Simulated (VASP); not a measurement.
A run of VASP 6.6.1 is set up as follows.

Contents of INCAR:

```
SYSTEM = Sn7Pd8
PREC     = Accurate       ! precision mode
ENCUT    = 520            ! plane-wave cutoff, eV
EDIFF    = 1E-6           ! SCF threshold, eV
ISMEAR   = 1              ! smearing method
SIGMA    = 0.15           ! smearing width, eV
LREAL    = Auto         
LASPH    = .TRUE.         ! aspherical terms in the spheres
NELM     = 100            ! most SCF steps
ALGO     = Fast           ! electronic algorithm
ISIF     = 2              ! what is computed and relaxed
LWAVE    = .FALSE.        ! write WAVECAR
LCHARG   = .FALSE.        ! write CHGCAR
GGA      = PE             ! functional
NBANDS   = 102            ! bands
```

File KPOINTS:

```
regular mesh
0
G
  2 2 2
  0 0 0
```

File POSCAR:

```
Sn7Pd8
1.0
    6.3845053100      0.0000000000      0.0000000000
    0.0000000000      7.8111538800      0.0000000000
    0.0000000000      0.0000000000      6.1922618800
Sn Pd
7 8
Direct
    0.5835355786      0.1086183953      0.1688812618
    0.9080781859      0.1175513905      0.6852321627
    0.0868814376      0.3752176753      0.3218953007
    0.4075803643      0.3752154989      0.8123903829
    0.5835379280      0.6418138827      0.1688777090
    0.1110574689      0.8752156346      0.3151749777
    0.9080828848      0.6328815276      0.6852352310
    0.1798861375      0.1351745230      0.0183201231
    0.3211877664      0.1294361903      0.5117604942
    0.6869462530      0.3752194676      0.4831026300
    0.8094190151      0.3752130665      0.9877468231
    0.1798872339      0.6152581390      0.0183202846
    0.3211894893      0.6209974960      0.5117619476
    0.6765028440      0.8752138423      0.4931340210
    0.8386917608      0.8752187071      0.9916068020
```

Potentials or basis: VASP PAW PBE potentials, release 64 (Sn_d, Pd).

Command:

```sh
$ cat potpaw_PBE.64/Sn_d/POTCAR potpaw_PBE.64/Pd/POTCAR > POTCAR
$ mpirun -np 1 vasp_std > vasp.out
```

Question: Estimate the band gap on the k mesh.

Answer: None (metal or under the smearing width).

Question: Estimate the pressure.

Answer: 0.0 GPa.

Stress tensor (GPa, compression positive):
```
-1.85  0.00  0.61
 0.00  2.39  0.00
 0.61  0.00 -0.62
```

Caveat: the k mesh is coarse (spacing up to 0.51 Å⁻¹), so the values aren't converged.

Cost: the PBE single point behind this (15 atoms in its input) took 4.4 min of wall time on one MPI rank of Intel Xeon Platinum 8488C (Sapphire Rapids). The host was shared with other jobs.
